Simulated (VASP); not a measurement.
Rb3ClO:

```
Rb Cl O
1.0
     5.53368    0.00000    0.00000
     0.00000    5.53368    0.00000
     0.00000    0.00000    5.53368
Rb Cl O
3 1 1
Direct
  0.00000 0.00000 0.50000
  0.00000 0.50000 0.00000
  0.50000 0.00000 0.00000
  0.50000 0.50000 0.50000
  0.00000 0.00000 0.00000
```

- Program: VASP 6.6.1
- Task: relaxation of cell and atoms
- Functional: PBEsol
- Potentials or basis: VASP PAW PBE potentials, release 64 (Rb_sv, Cl, O)
- Cutoff: 600 eV
- k mesh: 4 × 4 × 4
- Occupations: gaussian, width 0.01 eV
- Spin: no spin polarisation

At the start: pressure -1.1 GPa; volume 33.89 Å³/atom.

Task: Where does the relaxation end?

Result: Over 4 steps the energy falls by 8.3 meV/atom and the volume is 31.63 Å³/atom (-6.7 %); space group Pm-3m (No. 221, to 0.1 Å) before and after.

The path:
```tsv
step	energy change (eV)	largest force (eV/Å)	pressure (GPa)	volume (Å³)
1	0.0000	0.0000	-1.10	169.45
2	-0.0304	0.0000	-0.61	163.81
3	-0.0413	0.0000	-0.05	158.64
4	-0.0414	0.0000	0.00	158.16
```

Final structure:
```yaml
crystal:
  lattice:
    - [5.40795, 0.00000, 0.00000]
    - [0.00000, 5.40795, 0.00000]
    - [0.00000, 0.00000, 5.40795]
  atoms:
    - { symbol: Rb, position: [0.00000, 0.00000, 0.50000] }
    - { symbol: Rb, position: [0.00000, 0.50000, 0.00000] }
    - { symbol: Rb, position: [0.50000, 0.00000, 0.00000] }
    - { symbol: Cl, position: [0.50000, 0.50000, 0.50000] }
    - { symbol: O, position: [0.00000, 0.00000, 0.00000] }
```

Caveat: the PAW data sets were made with another functional, which shifts forces and pressure a little.

Time and hardware: a run of the PBEsol cell relaxation behind this (5 atoms in its input) needed 7.4 min (wall time) on one MPI rank of Intel Xeon 8481C. The command was `mpirun -np 1 vasp_std > vasp.out`. The host was shared, so the time is rough.
